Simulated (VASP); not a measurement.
# YCo (Cmcm) in VASP: notebook

YCo is run at these levels: PBEsol; tasks: single point.

Program: VASP 6.6.1. These are calculated values, not measurements. Logs are shortened: lines on timing, memory, paths and dates and some standing lists are left out, and cuts for length are marked.

**1. The cell of the first run**

Symmetry: Cmcm, No. 63, orthorhombic system. The conventional cell has a = 4.268 Å, b = 10.767 Å, c = 3.971 Å, α = 90.00°, β = 90.00°, γ = 90.00°. Within 4.0 Å of Y (site symmetry m2m) lie 7 Co at 3.00 to 3.27 Å and 8 Y at 3.66 to 3.97 Å. Co (site symmetry m2m) has 2 Co at 2.29 Å and 6 Y at 3.00 to 3.07 Å within 3.1 Å.

**2. Single point, PBEsol (22.81 Å³/atom)**

INCAR reads:

```
PREC     = Accurate       # precision mode
ENCUT    = 520            # plane-wave cutoff, eV
EDIFF    = 1E-6           # SCF threshold, eV
ISMEAR   = -1             # smearing method
SIGMA    = 0.03           # smearing width, eV
LREAL    = F              # projectors in reciprocal space
LASPH    = T              # aspherical terms in the spheres
NELM     = 80             # most SCF steps
ALGO     = Normal         # electronic algorithm
ISIF     = 2              # what is computed and relaxed
LWAVE    = F              # write WAVECAR
LCHARG   = F              # write CHGCAR
GGA      = PS             # functional
NBANDS   = 28             # bands
```

KPOINTS reads:

```
Automatic mesh
0
Gamma
  9 9 9
```

POSCAR reads:

```
YCo
1.0
    2.1342306523     -5.3835127361      0.0000000000
    2.1342306523      5.3835127361      0.0000000000
    0.0000000000      0.0000000000      3.9706738772
Y Co
2 2
Direct
    0.1427775600      0.8572224400      0.7500000000
    0.8572224400      0.1427775600      0.2500000000
    0.4467931400      0.5532068600      0.7500000000
    0.5532068600      0.4467931400      0.2500000000
```

Potentials or basis: VASP PAW PBE potentials, release 64 (Y_sv, Co).

The run is started by

```bash
> cat potpaw_PBE.64/Y_sv/POTCAR potpaw_PBE.64/Co/POTCAR > POTCAR
> mpirun -np 1 vasp_std > vasp.out
```

OUTCAR:

```text
PREC = Accurate
   ENCUT = 520
   EDIFF = 1E-6
   ISMEAR = -1
   LREAL = F
   LASPH = T
   NELM = 80
   ISIF = 2
   GGA = PS

 ion  position               nearest neighbor table
   1  0.143  0.857  0.750-   3 3.00   3 3.00   4 3.07   4 3.07   4 3.07   4 3.07   3 3.27   2 3.66
                             2 3.66   2 3.72   2 3.72   2 3.72   2 3.72
   2  0.857  0.143  0.250-   4 3.00   4 3.00   3 3.07   3 3.07   3 3.07   3 3.07   4 3.27   1 3.66
                             1 3.66   1 3.72   1 3.72   1 3.72   1 3.72
   3  0.447  0.553  0.750-   4 2.29   4 2.29   1 3.00   1 3.00   2 3.07   2 3.07   2 3.07   2 3.07
                             1 3.27
   4  0.553  0.447  0.250-   3 2.29   3 2.29   2 3.00   2 3.00   1 3.07   1 3.07   1 3.07   1 3.07
                             2 3.27

  LATTYP: Found a base centered orthorhombic cell.
 ALAT       =     4.2684613046
 B/A-ratio  =     2.5224606020
 C/A-ratio  =     0.9302354160

  Lattice vectors:

 A1 = (   2.1342306523,  -5.3835127361,   0.0000000000)
 A2 = (   2.1342306523,   5.3835127361,   0.0000000000)
 A3 = (   0.0000000000,   0.0000000000,   3.9706738772)

Analysis of symmetry for initial positions (statically):
=====================================================================
 Subroutine PRICEL returns:
 Original cell was already a primitive cell.

 Routine SETGRP: Setting up the symmetry group for a
 base centered orthorhombic supercell.

 Subroutine GETGRP returns: Found  8 space group operations
 (whereof  4 operations were pure point group operations)
 out of a pool of  8 trial point group operations.

The static configuration has the point symmetry C_2h.
 The point group associated with its full space group is D_2h.

Analysis of symmetry for dynamics (positions and initial velocities):
=====================================================================
 Subroutine PRICEL returns:
 Original cell was already a primitive cell.

 Routine SETGRP: Setting up the symmetry group for a
 base centered orthorhombic supercell.

 Subroutine GETGRP returns: Found  8 space group operations
 (whereof  4 operations were pure point group operations)
 out of a pool of  8 trial point group operations.

The dynamic configuration has the point symmetry C_2h.
 The point group associated with its full space group is D_2h.

 Subroutine INISYM returns: Found  8 space group operations
 (whereof  4 operations are pure point group operations),
 and found     1 'primitive' translations

----------------------------------------------------------------------------------------

                                     Primitive cell

  volume of cell :      91.2434

  direct lattice vectors                    reciprocal lattice vectors
     2.134230652 -5.383512736  0.000000000     0.234276459 -0.092876162  0.000000000
     2.134230652  5.383512736  0.000000000     0.234276459  0.092876162  0.000000000
     0.000000000  0.000000000  3.970673877     0.000000000  0.000000000  0.251846420

  length of vectors
     5.791126821  5.791126821  3.970673877     0.252014763  0.252014763  0.251846420

  position of ions in fractional coordinates (direct lattice)
     0.142777560  0.857222440  0.750000000
     0.857222440  0.142777560  0.250000000
     0.446793140  0.553206860  0.750000000
     0.553206860  0.446793140  0.250000000

  ion indices of the primitive-cell ions
   primitive index   ion index
                 1           1
                 2           2
                 3           3
                 4           4

----------------------------------------------------------------------------------------

 KPOINTS: Automatic mesh

Automatic generation of k-mesh.
 Grid dimensions read from file:
 generate k-points for:    9    9    9

 Generating k-lattice:

  Cartesian coordinates                     Fractional coordinates (reciprocal lattice)
     0.026030718 -0.010319574  0.000000000     0.111111111  0.000000000  0.000000000
     0.026030718  0.010319574  0.000000000     0.000000000  0.111111111  0.000000000
     0.000000000  0.000000000  0.027982936     0.000000000  0.000000000  0.111111111

  Length of vectors
     0.028001640  0.028001640  0.027982936

  Shift w.r.t. Gamma in fractional coordinates (k-lattice)
     0.000000000  0.000000000  0.000000000

 Subroutine IBZKPT returns following result:
 ===========================================

 Found    125 irreducible k-points:

 Following reciprocal coordinates:
            Coordinates               Weight
  0.000000  0.000000  0.000000      1.000000
  0.111111  0.000000  0.000000      4.000000
  0.222222 -0.000000  0.000000      4.000000
  0.333333  0.000000  0.000000      4.000000
  0.444444 -0.000000  0.000000      4.000000
  0.111111  0.111111  0.000000      2.000000
[... 16 lines left out ...]
 -0.333333  0.333333  0.000000      2.000000
  0.444444  0.444444  0.000000      2.000000
 [... further k-points ...]
   k-points           NKPTS =    125   k-points in BZ     NKDIM =    125   number of bands    NBANDS=     28
   number of dos      NEDOS =    301   number of ions     NIONS =      4
   total plane-waves  NPLWV =  69120
   dimension x,y,z NGX =    48 NGY =   48 NGZ =   30
   dimension x,y,z NGXF=    96 NGYF=   96 NGZF=   60
   ions per type =               2   2
   NGX,Y,Z   is equivalent  to a cutoff of  13.78, 13.78, 12.56 a.u.
   NGXF,Y,Z  is equivalent  to a cutoff of  27.56, 27.56, 25.12 a.u.
 SYSTEM =  unknown system
   PREC   = accura    normal or accurate (medium, high low for compatibility)
   ISTART =      0    job   : 0-new  1-cont  2-samecut
   ICHARG =      2    charge: 1-file 2-atom 10-const
   ISPIN  =      1    spin polarized calculation?
   LNONCOLLINEAR =      F non collinear calculations
   LSORBIT =      F    spin-orbit coupling
   LASPH  =      T    aspherical Exc in radial PAW
   ENCUT  =  520.0 eV  38.22 Ry    6.18 a.u.  10.77 10.77  7.38*2*pi/ulx,y,z
   NELM   =     80;   NELMIN=  2; NELMDL= -5     # of ELM steps
   EDIFF  = 0.1E-05   stopping-criterion for ELM
   LREAL  =      F    real-space projection
   EDIFFG = 0.1E-04   stopping-criterion for IOM
   NSW    =      0    number of steps for IOM
   IBRION =     -1    ionic relax: 0-MD 1-quasi-New 2-CG
   NFREE  =      0    steps in history (QN), initial steepest desc. (CG)
   ISIF   =      2    stress and relaxation
   ISYM   =      2    0-nonsym 1-usesym 2-fastsym
   POTIM  = 0.5000    time-step for ionic-motion
   TEBEG  =    0.0;   TEEND  =   0.0 temperature during run
   PSTRESS=    0.0 pullay stress
   NELECT =      40.0000    total number of electrons
   NUPDOWN=      -1.0000    fix difference up-down
   EMIN   =  10.00;   EMAX   =-10.00  energy-range for DOS
   EFERMI =   0.00;   METHOD = LEGACY
   ISMEAR =    -1;   SIGMA  =   0.03  broadening in eV -4-tet -1-fermi 0-gaus
   EFERMI_NEDOS =   21; number of points for ismear=-14 and -15
   IALGO  =     38    algorithm
   IMIX   =      4    mixing-type and parameters
     AMIX     =   0.40;   BMIX     =  1.00
     AMIX_MAG =   1.60;   BMIX_MAG =  1.00
  volume/ion in A,a.u.               =      22.81       153.94
  Fermi-wavevector in a.u.,A,eV,Ry     =   1.243639  2.350137 21.043293  1.546638
  Thomas-Fermi vector in A             =   2.377941
   LORBIT       =      0    0 simple, 1 ext, 2 COOP (PROOUT), +10 PAW based schemes
   GGA     = PS    functional components
   LHFCALC =     F    Hartree Fock is set to
   AEXX    =    0.0000 exact exchange contribution
   IVDW    =     0    specifies the selected vdW correction
   LEPSILON=     F    determine dielectric tensor
   LRPA    =     F    only Hartree local field effects (RPA)
 non-spin polarized calculation
  energy-cutoff  :      520.00
  volume of cell :       91.24
 maximum number of plane-waves:      2478
 NGX is ok and might be reduce to    48
   NGX = 21   NGY = 21   NGZ = 15

 number of electron      39.9999994 magnetization

 Free energy of the ion-electron system (eV)
  ---------------------------------------------------
  ext. energy  EPLUGINS =         0.00000000
  ---------------------------------------------------
  free energy    TOTEN  =       -29.31569894 eV

  energy without entropy =      -29.30282216  energy(sigma->0) =      -29.30926055

 E-fermi :   4.1453     XC(G=0): -10.3832

 val. band max:        4.1398126225   @ k =   0.0000   0.0000   0.3333
 cond. band min:       4.1494329776   @ k =   0.4444  -0.0000   0.0000
 fundamental gap:      0.0096203551
 Fermi energy:         4.1452889157

 k-point     1 :       0.0000    0.0000    0.0000
  band No.  band energies     occupation
      1     -38.4110      2.00000
      2     -38.3670      2.00000
      3     -18.5528      2.00000
      4     -18.4159      2.00000
      5     -18.3704      2.00000
      6     -18.2867      2.00000
[... 20 lines left out ...]
     27       7.4399      0.00000
     28       7.8056      0.00000

 k-point     2 :       0.1111    0.0000    0.0000
  band No.  band energies     occupation
      1     -38.4096      2.00000
      2     -38.3679      2.00000
      3     -18.5487      2.00000
      4     -18.4120      2.00000
      5     -18.3807      2.00000
      6     -18.2939      2.00000
[... 20 lines left out ...]
     27       7.2054      0.00000
     28       7.4779      0.00000

 k-point     3 :       0.2222   -0.0000    0.0000
  band No.  band energies     occupation
      1     -38.4057      2.00000
      2     -38.3705      2.00000
      3     -18.5391      2.00000
      4     -18.4057      2.00000
      5     -18.4010      2.00000
      6     -18.3100      2.00000
[... 20 lines left out ...]
     27       7.0878      0.00000
     28       7.3919      0.00000

 k-point     4 :       0.3333    0.0000    0.0000
  band No.  band energies     occupation
      1     -38.4004      2.00000
      2     -38.3743      2.00000
      3     -18.5297      2.00000
      4     -18.4336      2.00000
      5     -18.3856      2.00000
      6     -18.3225      2.00000
[... 20 lines left out ...]
     27       7.2348      0.00000
     28       7.5395      0.00000

 k-point     5 :       0.4444   -0.0000    0.0000
  band No.  band energies     occupation
      1     -38.3958      2.00000
      2     -38.3779      2.00000
      3     -18.5247      2.00000
      4     -18.4524      2.00000
      5     -18.3719      2.00000
      6     -18.3259      2.00000
[... 20 lines left out ...]
     27       7.4625      0.00000
     28       7.8978      0.00000

 k-point     6 :       0.1111    0.1111    0.0000
  band No.  band energies     occupation
      1     -38.4068      2.00000
      2     -38.3694      2.00000
      3     -18.5459      2.00000
      4     -18.4046      2.00000
      5     -18.4001      2.00000
      6     -18.3150      2.00000
[... 463 lines left out ...]
      5     -18.3564      2.00000
      6     -18.3555      2.00000
[... 20 lines left out ...]
     27       7.2876      0.00000
     28       7.8643      0.00000

 k-point    22 :      -0.4444    0.3333    0.0000
  band No.  band energies     occupation
      1     -38.3970      2.00000
      2     -38.3805      2.00000
      3     -18.4688      2.00000
      4     -18.4004      2.00000
      5     -18.3719      2.00000
      6     -18.3441      2.00000
[... 20 lines left out ...]
     27       7.1536      0.00000
     28       7.6664      0.00000

 k-point    23 :      -0.3333    0.3333    0.0000
  band No.  band energies     occupation
      1     -38.4008      2.00000
      2     -38.3772      2.00000
      3     -18.4829      2.00000
      4     -18.3900      2.00000
      5     -18.3837      2.00000
      6     -18.3268      2.00000
[... 20 lines left out ...]
     27       7.1495      0.00000
     28       7.4334      0.00000

 k-point    24 :       0.4444    0.4444    0.0000
  band No.  band energies     occupation
      1     -38.3930      2.00000
      2     -38.3845      2.00000
      3     -18.4489      2.00000
      4     -18.3877      2.00000
      5     -18.3804      2.00000
      6     -18.3593      2.00000
[... 20 lines left out ...]
     27       7.4416      0.00000
     28       7.6008      0.00000

 [... further k-points ...]

------------------------ aborting loop because EDIFF is reached ----------------------------------------

  FORCE on cell =-STRESS in cart. coord.  units (eV):
  Direction    XX          YY          ZZ          XY          YZ          ZX
  --------------------------------------------------------------------------------------
  -------------------------------------------------------------------------------------
  Total       -6.5544424     -6.4022106     -6.4352413      0.0000000      0.0000000      0.0000000
  in kB     -115.0919698   -112.4188726   -112.9988720      0.0000000      0.0000000      0.0000000
  external PRESSURE =    -113.5032381 kB  Pullay stress =       0.0000000 kB

 VOLUME and BASIS-vectors are now :
 -----------------------------------------------------------------------------
  energy-cutoff  :      520.00
  volume of cell :       91.24
      direct lattice vectors                 reciprocal lattice vectors
     2.134230652 -5.383512736  0.000000000     0.234276459 -0.092876162  0.000000000
     2.134230652  5.383512736  0.000000000     0.234276459  0.092876162  0.000000000
     0.000000000  0.000000000  3.970673877     0.000000000  0.000000000  0.251846420

 POSITION                                       TOTAL-FORCE (eV/Angst)
 -----------------------------------------------------------------------------------
      2.13423      3.84622      2.97801         0.000000      0.387841      0.000000
      2.13423     -3.84622      0.99267         0.000000     -0.387841     -0.000000
      2.13423      0.57288      2.97801         0.000000     -0.476232      0.000000
      2.13423     -0.57288      0.99267         0.000000      0.476232     -0.000000
 -----------------------------------------------------------------------------------
    total drift:                               -0.000000     -0.000000     -0.000000

  FREE ENERGIE OF THE ION-ELECTRON SYSTEM (eV)
  ---------------------------------------------------
  free  energy   TOTEN  =       -29.3156989446 eV

  energy  without entropy=      -29.3028221614  energy(sigma->0) =      -29.30926055
```

Run time: 5.3 min. Hardware: 1 thread of Intel Xeon Platinum 8488C (Sapphire Rapids), shared host; peak memory 0.48 GiB.

What came out:

```yaml
Free_energy: -29.3157 eV
Pressure: -11.4 GPa
Largest_force: 0.476 eV/Å
Band_gap_on_the_k_mesh: zero (bands 20 and 21 overlap by 0.24 eV)
```

Forces in eV/Å, atoms in the order of the input:
```
Y    0.000  0.388  0.000
Y    0.000 -0.388  0.000
Co   0.000 -0.476  0.000
Co   0.000  0.476  0.000
```

Caveat: the cell stands under tension; the PAW data sets were made with another functional, which shifts forces and pressure a little; the run has no spin polarisation.

(Part 1 of 2 ends here.)
